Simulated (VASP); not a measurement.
# Re2C (P6_3/mmc) in VASP: further runs, part 2 of 2

VASP 6.6.1.

### Step 3. Single point, r2SCAN (12.66 Å³/atom)

This run uses another cell than the first one, of 12.66 Å³/atom.

POSCAR reads:

```
Re2C
1.0
    2.9480514304      0.0000000000      0.0000000000
   -1.4740257152      2.5530874304      0.0000000000
    0.0000000000      0.0000000000     10.0948543929
Re C
4 2
Direct
    0.3333333333      0.6666666667      0.6087175266
    0.6666666667      0.3333333333      0.1087175266
    0.6666666667      0.3333333333      0.3912824734
    0.3333333333      0.6666666667      0.8912824734
    0.3333333333      0.6666666667      0.2500000000
    0.6666666667      0.3333333333      0.7500000000
```

INCAR.step1 reads:

```
PREC = Accurate
ENCUT = 520
ISMEAR = 0
SIGMA = 0.1
LREAL = False
LASPH = True
NELM = 80
NBANDS = 27
GGA = PE
ALGO = Normal
EDIFF = 1E-4
LWAVE = True
LCHARG = False
```

INCAR.step2 reads:

```
PREC = Accurate
ENCUT = 520
EDIFF = 1E-7
ISMEAR = 0
SIGMA = 0.1
LREAL = False
LASPH = True
NELM = 80
ALGO = Normal
ISIF = 2
LWAVE = False
LCHARG = True
METAGGA = R2SCAN
LMIXTAU = True
LELF = True
LVHAR = True
NBANDS = 27
ISTART = 1
```

KPOINTS reads:

```
Automatic mesh
0
Gamma
  12 12 4
```

Potentials or basis: VASP PAW PBE potentials, release 64 (Re, C).

Launch:

```sh
$ cat potpaw_PBE.64/Re/POTCAR potpaw_PBE.64/C/POTCAR > POTCAR
$ cp INCAR.step1 INCAR
$ mpirun -np 1 vasp_std > vasp.out
$ cp INCAR.step2 INCAR
$ mpirun -np 1 vasp_std > vasp.out
```

OUTCAR:

```text
PREC = Accurate
   ENCUT = 520
   EDIFF = 1E-7
   ISMEAR = 0
   LREAL = False
   LASPH = True
   NELM = 80
   ISIF = 2
   METAGGA = R2SCAN
   ISTART = 1

 ion  position               nearest neighbor table
   1  0.333  0.667  0.609-   6 2.22   6 2.22   6 2.22   3 2.78   3 2.78   3 2.78   4 2.85
   2  0.667  0.333  0.109-   5 2.22   5 2.22   5 2.22   4 2.78   4 2.78   4 2.78   3 2.85
   3  0.667  0.333  0.391-   5 2.22   5 2.22   5 2.22   1 2.78   1 2.78   1 2.78   2 2.85
   4  0.333  0.667  0.891-   6 2.22   6 2.22   6 2.22   2 2.78   2 2.78   2 2.78   1 2.85
   5  0.333  0.667  0.250-   2 2.22   3 2.22   2 2.22   3 2.22   2 2.22   3 2.22
   6  0.667  0.333  0.750-   1 2.22   4 2.22   1 2.22   4 2.22   1 2.22   4 2.22

  LATTYP: Found a hexagonal cell.
 ALAT       =     2.9480514304
 C/A-ratio  =     3.4242463645

  Lattice vectors:

 A1 = (   2.9480514304,   0.0000000000,   0.0000000000)
 A2 = (  -1.4740257152,   2.5530874304,   0.0000000000)
 A3 = (   0.0000000000,   0.0000000000,  10.0948543929)

Analysis of symmetry for initial positions (statically):
=====================================================================
 Subroutine PRICEL returns:
 Original cell was already a primitive cell.

 Routine SETGRP: Setting up the symmetry group for a
 hexagonal supercell.

 Subroutine GETGRP returns: Found 24 space group operations
 (whereof 12 operations were pure point group operations)
 out of a pool of 24 trial point group operations.

The static configuration has the point symmetry D_3d.
 The point group associated with its full space group is D_6h.

Analysis of symmetry for dynamics (positions and initial velocities):
=====================================================================
 Subroutine PRICEL returns:
 Original cell was already a primitive cell.

 Routine SETGRP: Setting up the symmetry group for a
 hexagonal supercell.

 Subroutine GETGRP returns: Found 24 space group operations
 (whereof 12 operations were pure point group operations)
 out of a pool of 24 trial point group operations.

The dynamic configuration has the point symmetry D_3d.
 The point group associated with its full space group is D_6h.

 Subroutine INISYM returns: Found 24 space group operations
 (whereof 12 operations are pure point group operations),
 and found     1 'primitive' translations

----------------------------------------------------------------------------------------

                                     Primitive cell

  volume of cell :      75.9803

  direct lattice vectors                    reciprocal lattice vectors
     2.948051430  0.000000000  0.000000000     0.339207108  0.195841315  0.000000000
    -1.474025715  2.553087430  0.000000000     0.000000000  0.391682630  0.000000000
     0.000000000  0.000000000 10.094854393     0.000000000  0.000000000  0.099060369

  length of vectors
     2.948051430  2.948051430 10.094854393     0.391682630  0.391682630  0.099060369

  position of ions in fractional coordinates (direct lattice)
     0.333333333  0.666666667  0.608717527
     0.666666667  0.333333333  0.108717527
     0.666666667  0.333333333  0.391282473
     0.333333333  0.666666667  0.891282473
     0.333333333  0.666666667  0.250000000
[... 40 lines left out ...]
  0.083333  0.000000  0.000000      6.000000
  0.166667  0.000000  0.000000      6.000000
  0.250000  0.000000  0.000000      6.000000
  0.333333  0.000000  0.000000      6.000000
  0.416667  0.000000  0.000000      6.000000
[... 16 lines left out ...]
  0.250000  0.000000  0.250000     12.000000
  0.333333  0.000000  0.250000     12.000000
 [... further k-points ...]
   k-points           NKPTS =     57   k-points in BZ     NKDIM =     57   number of bands    NBANDS=     27
   number of dos      NEDOS =    301   number of ions     NIONS =      6
   total plane-waves  NPLWV =  46080
   dimension x,y,z NGX =    24 NGY =   24 NGZ =   80
   dimension x,y,z NGXF=    48 NGYF=   48 NGZF=  160
   ions per type =               4   2
   NGX,Y,Z   is equivalent  to a cutoff of  13.53, 13.53, 13.17 a.u.
   NGXF,Y,Z  is equivalent  to a cutoff of  27.07, 27.07, 26.35 a.u.
 SYSTEM =  unknown system
   PREC   = accura    normal or accurate (medium, high low for compatibility)
   ISTART =      1    job   : 0-new  1-cont  2-samecut
   ICHARG =      0    charge: 1-file 2-atom 10-const
   ISPIN  =      1    spin polarized calculation?
   LNONCOLLINEAR =      F non collinear calculations
   LSORBIT =      F    spin-orbit coupling
   LASPH  =      T    aspherical Exc in radial PAW
   ENCUT  =  520.0 eV  38.22 Ry    6.18 a.u.   5.48  5.48 18.77*2*pi/ulx,y,z
   NELM   =     80;   NELMIN=  2; NELMDL=  0     # of ELM steps
   EDIFF  = 0.1E-06   stopping-criterion for ELM
   LREAL  =      F    real-space projection
   EDIFFG = 0.1E-05   stopping-criterion for IOM
   NSW    =      0    number of steps for IOM
   IBRION =     -1    ionic relax: 0-MD 1-quasi-New 2-CG
   NFREE  =      0    steps in history (QN), initial steepest desc. (CG)
   ISIF   =      2    stress and relaxation
   ISYM   =      2    0-nonsym 1-usesym 2-fastsym
   POTIM  = 0.5000    time-step for ionic-motion
   TEBEG  =    0.0;   TEEND  =   0.0 temperature during run
   PSTRESS=    0.0 pullay stress
   NELECT =      36.0000    total number of electrons
   NUPDOWN=      -1.0000    fix difference up-down
   EMIN   =  10.00;   EMAX   =-10.00  energy-range for DOS
   EFERMI =   0.00;   METHOD = LEGACY
   ISMEAR =     0;   SIGMA  =   0.10  broadening in eV -4-tet -1-fermi 0-gaus
   EFERMI_NEDOS =   21; number of points for ismear=-14 and -15
   IALGO  =     38    algorithm
   IMIX   =      4    mixing-type and parameters
     AMIX     =   0.40;   BMIX     =  1.00
     AMIX_MAG =   1.60;   BMIX_MAG =  1.00
  volume/ion in A,a.u.               =      12.66        85.46
  Fermi-wavevector in a.u.,A,eV,Ry     =   1.276269  2.411798 22.162005  1.628861
  Thomas-Fermi vector in A             =   2.408934
   LORBIT       =      0    0 simple, 1 ext, 2 COOP (PROOUT), +10 PAW based schemes
   METAGGA = R2SCAN    functional components
   LHFCALC =     F    Hartree Fock is set to
   AEXX    =    0.0000 exact exchange contribution
   IVDW    =     0    specifies the selected vdW correction
   LEPSILON=     F    determine dielectric tensor
   LRPA    =     F    only Hartree local field effects (RPA)
 non-spin polarized calculation
 Gauss-broadening in eV      SIGMA  =   0.10
  energy-cutoff  :      520.00
  volume of cell :       75.98
 maximum number of plane-waves:      2089
 NGX is ok and might be reduce to    24
   NGX = 11   NGY = 11   NGZ = 37

 number of electron      36.0000003 magnetization

 Free energy of the ion-electron system (eV)
  ---------------------------------------------------
  ext. energy  EPLUGINS =         0.00000000
  ---------------------------------------------------
  free energy    TOTEN  =      -229.33600033 eV

  energy without entropy =     -229.33172270  energy(sigma->0) =     -229.33386152

 E-fermi :   7.4732     XC(G=0): -14.3786

 val. band max:        7.4699758797   @ k =   0.3333   0.0000   0.0000
 cond. band min:       7.4977795145   @ k =   0.2500   0.2500   0.2500
 fundamental gap:      0.0278036348
 Fermi energy:         7.4731958222

 k-point     1 :       0.0000    0.0000    0.0000
  band No.  band energies     occupation
      1      -7.0530      2.00000
      2      -6.5008      2.00000
      3      -1.8926      2.00000
      4      -0.5029      2.00000
      5       1.9855      2.00000
      6       2.0966      2.00000
[... 709 lines left out ...]
     26      11.6895      0.00000
     27      12.5629      0.00000

 [... further k-points ...]

------------------------ aborting loop because EDIFF is reached ----------------------------------------

  FORCE on cell =-STRESS in cart. coord.  units (eV):
  Direction    XX          YY          ZZ          XY          YZ          ZX
  --------------------------------------------------------------------------------------
  -------------------------------------------------------------------------------------
  Total      -14.9792576    -14.9792576    -14.8734340     -0.0000000      0.0000000     -0.0000000
  in kB     -315.8639562   -315.8639562   -313.6324789     -0.0000000      0.0000000     -0.0000000
  external PRESSURE =    -315.1201304 kB  Pullay stress =       0.0000000 kB

 VOLUME and BASIS-vectors are now :
 -----------------------------------------------------------------------------
  energy-cutoff  :      520.00
  volume of cell :       75.98
      direct lattice vectors                 reciprocal lattice vectors
     2.948051430  0.000000000  0.000000000     0.339207108  0.195841315  0.000000000
    -1.474025715  2.553087430  0.000000000     0.000000000  0.391682630  0.000000000
     0.000000000  0.000000000 10.094854393     0.000000000  0.000000000  0.099060369

 POSITION                                       TOTAL-FORCE (eV/Angst)
 -----------------------------------------------------------------------------------
     -0.00000      1.70206      6.14491        -0.000000      0.000000     -0.111294
      1.47403      0.85103      1.09749         0.000000      0.000000     -0.111294
      1.47403      0.85103      3.94994         0.000000     -0.000000      0.111294
     -0.00000      1.70206      8.99737        -0.000000     -0.000000      0.111294
     -0.00000      1.70206      2.52371        -0.000000      0.000000      0.000000
      1.47403      0.85103      7.57114         0.000000     -0.000000      0.000000
 -----------------------------------------------------------------------------------
    total drift:                               -0.000000      0.000000     -0.000000

  FREE ENERGIE OF THE ION-ELECTRON SYSTEM (eV)
  ---------------------------------------------------
  free  energy   TOTEN  =      -229.3360003330 eV

  energy  without entropy=     -229.3317227049  energy(sigma->0) =     -229.33386152
```

Run time: 8.9 min. Hardware: 1 thread of AMD EPYC 9R45 (Zen 5), shared host; peak memory 0.25 GiB.

What came out:

```yaml
Free_energy: -229.3360 eV
Pressure: -31.5 GPa
Largest_force: 0.111 eV/Å
Band_gap_on_the_k_mesh: zero (bands 18 and 19 overlap by 2.79 eV)
```

Forces in eV/Å, atoms in the order of the input:
```
Re   0.000  0.000 -0.111
Re   0.000  0.000 -0.111
Re   0.000  0.000  0.111
Re   0.000  0.000  0.111
C    0.000  0.000  0.000
C    0.000  0.000  0.000
```

Caveat: the cell stands under tension; the PAW data sets were made with another functional, which shifts forces and pressure a little; spin-orbit coupling is left out, which moves the levels of the heavy elements.

### Step 4. Single point, r2SCAN (10.13 Å³/atom)

This run uses another cell than the first one, of 10.13 Å³/atom.

POSCAR reads:

```
Re2C
1.0
    2.7178546116      0.0000000000      0.0000000000
   -1.3589273058      2.3537311375      0.0000000000
    0.0000000000      0.0000000000      9.5018400567
Re C
4 2
Direct
    0.3333333333      0.6666666667      0.6078408508
    0.6666666667      0.3333333333      0.1078408508
    0.6666666667      0.3333333333      0.3921591492
    0.3333333333      0.6666666667      0.8921591492
    0.3333333333      0.6666666667      0.2500000000
    0.6666666667      0.3333333333      0.7500000000
```

INCAR.step1 reads:

```
  ALGO = Normal
  EDIFF = 1E-4
  ENCUT = 520
  GGA = PE
  ISMEAR = 0
  LASPH = True
  LCHARG = False
  LREAL = False
  LWAVE = True
  NBANDS = 27
  NELM = 80
  PREC = Accurate
  SIGMA = 0.1
```

INCAR.step2 reads:

```
  ALGO = Normal
  EDIFF = 1E-6
  ENCUT = 520
  ISIF = 2
  ISMEAR = 0
  ISTART = 1
  LASPH = True
  LCHARG = False
  LMIXTAU = True
  LREAL = False
  LWAVE = False
  METAGGA = R2SCAN
  NBANDS = 27
  NELM = 80
  PREC = Accurate
  SIGMA = 0.1
```

KPOINTS reads:

```
k-points
0
Gamma
  12 12 4
```

Launch:

```sh
$ cat potpaw_PBE.64/Re/POTCAR potpaw_PBE.64/C/POTCAR > POTCAR
$ cp INCAR.step1 INCAR
$ mpirun -np 1 vasp_std > vasp.out
$ cp INCAR.step2 INCAR
$ mpirun -np 1 vasp_std > vasp.out
```

It took 5.1 min on 1 thread of AMD EPYC 9R45 (Zen 5), shared host; peak memory 0.2 GiB.

Results (log left out):

```yaml
Free_energy: -228.2317 eV
Pressure: 75.9 GPa
Largest_force: 0.302 eV/Å
Band_gap_on_the_k_mesh: zero (bands 18 and 19 overlap by 4.11 eV)
```

Forces on the atoms (eV/Å):
```
Re   0.000  0.000 -0.302
Re   0.000  0.000 -0.302
Re   0.000  0.000  0.302
Re   0.000  0.000  0.302
C    0.000  0.000  0.000
C    0.000  0.000  0.000
```

Stress tensor (GPa, compression positive):
```
75.64  0.00  0.00
 0.00 75.64  0.00
 0.00  0.00 76.34
```

Levels at points of the mesh, in eV from the Fermi level:
```
           k point  band 14  band 15  band 16  band 17  band 18  band 19  band 20  band 21  band 22  band 23
(0.00, 0.00, 0.00)    -2.43    -2.43    -2.38    -2.38    -2.14     0.12     0.49     0.49     0.71     0.71
(0.50, 0.00, 0.00)    -1.81    -1.78    -1.06    -0.16     2.33     2.57     3.60     3.94     3.95     4.24
(0.00, 0.00, 0.50)    -2.65    -2.65    -2.65    -1.33    -1.33    -1.33    -1.33     0.87     0.87     2.37
(0.50, 0.00, 0.50)    -2.96    -0.75    -0.75    -0.20    -0.20     3.43     3.43     4.08     4.08     4.71
```

Caveat: the cell stands under pressure; the PAW data sets were made with another functional, which shifts forces and pressure a little; spin-orbit coupling is left out, which moves the levels of the heavy elements.

### Step 5. Single point, r2SCAN (10.48 Å³/atom)

This run uses another cell than the first one, of 10.48 Å³/atom.

POSCAR reads:

```
Re2C
1.0
    2.7509427653      0.0000000000      0.0000000000
   -1.3754713826      2.3823863191      0.0000000000
    0.0000000000      0.0000000000      9.5908206184
Re C
4 2
Direct
    0.3333333333      0.6666666667      0.6079347078
    0.6666666667      0.3333333333      0.1079347078
    0.6666666667      0.3333333333      0.3920652922
    0.3333333333      0.6666666667      0.8920652922
    0.3333333333      0.6666666667      0.2500000000
    0.6666666667      0.3333333333      0.7500000000
```

INCAR.step1 reads:

```
SYSTEM = Re2C
PREC = Accurate ; ENCUT = 520
ISMEAR = 0 ; SIGMA = 0.1
LREAL = .False. ; LASPH = .True.
NELM = 60 ; NBANDS = 27
GGA = PE ; ALGO = Normal
EDIFF = 1E-4 ; LWAVE = .True.
LCHARG = .False.
```

INCAR.step2 reads:

```
SYSTEM = Re2C
PREC = Accurate ; ENCUT = 520
EDIFF = 1E-6 ; ISMEAR = 0
SIGMA = 0.1 ; LREAL = .False.
LASPH = .True. ; NELM = 60
ALGO = Normal ; ISIF = 2
LWAVE = .False. ; LCHARG = .False.
METAGGA = R2SCAN ; LMIXTAU = .True.
NBANDS = 27 ; ISTART = 1
```

KPOINTS reads:

```
regular mesh
0
Gamma
  12 12 4
  0 0 0
```

Launch:

```sh
$ cat potpaw_PBE.64/Re/POTCAR potpaw_PBE.64/C/POTCAR > POTCAR
$ cp INCAR.step1 INCAR
$ mpirun -np 1 vasp_std > vasp.out
$ cp INCAR.step2 INCAR
$ mpirun -np 1 vasp_std > vasp.out
```

It took 3.6 min on 1 thread of AMD EPYC 9R45 (Zen 5), shared host; peak memory 0.2 GiB.

Results (log left out):

```
Free energy            : -229.0586 eV
Pressure               : 52.6 GPa
Largest force          : 0.265 eV/Å
Band gap on the k mesh : zero (bands 18 and 19 overlap by 3.89 eV)
```

Forces in eV/Å, atoms in the order of the input:
```
Re   0.000  0.000 -0.265
Re   0.000  0.000 -0.265
Re   0.000  0.000  0.265
Re   0.000  0.000  0.265
C    0.000  0.000  0.000
C    0.000  0.000  0.000
```

Stress tensor (GPa, compression positive):
```
52.42  0.00  0.00
 0.00 52.42  0.00
 0.00  0.00 53.04
```

Levels at points of the mesh, in eV from the Fermi level:
```
           k point  band 15  band 16  band 17  band 18  band 19  band 20  band 21  band 22
(0.00, 0.00, 0.00)    -2.34    -2.28    -2.28    -2.10     0.20     0.46     0.46     0.66
(0.50, 0.00, 0.00)    -1.73    -1.08    -0.18     2.20     2.44     3.39     3.71     3.80
(0.00, 0.00, 0.50)    -2.53    -2.53    -1.28    -1.28    -1.28    -1.28     0.92     0.92
(0.50, 0.00, 0.50)    -0.76    -0.76    -0.20    -0.20     3.23     3.23     3.85     3.85
```

Caveat: the cell stands under pressure; the PAW data sets were made with another functional, which shifts forces and pressure a little; spin-orbit coupling is left out, which moves the levels of the heavy elements.

### Step 6. Overview

| cell | gap on the mesh (eV) | pressure (GPa) | largest force (eV/Å) |
| --- | --- | --- | --- |
| a = 2.908, b = 2.908, c = 9.997 Å, angles 90.0, 90.0, 120.0°, 6 atoms | none | -20.3 | 0.13 |
| a = 2.948, b = 2.948, c = 10.095 Å, angles 90.0, 90.0, 120.0°, 6 atoms | none | -31.5 | 0.11 |
| a = 2.718, b = 2.718, c = 9.502 Å, angles 90.0, 90.0, 120.0°, 6 atoms | none | 75.9 | 0.30 |
| a = 2.751, b = 2.751, c = 9.591 Å, angles 90.0, 90.0, 120.0°, 6 atoms | none | 52.6 | 0.26 |

Alike in all rows: task single point; level r2SCAN; potentials or basis VASP PAW PBE potentials, release 64 (Re, C); no spin polarisation; k mesh 12 × 12 × 4; cutoff (eV) 520; smearing gaussian 0.1 eV.

Caveats: the PAW data sets were made with another functional, which shifts forces and pressure a little; spin-orbit coupling is left out, which moves the levels of the heavy elements; the cell stands under tension (at least some runs); the cell stands under pressure (at least some runs).

Absolute energies hang on the potentials; compare differences alone.
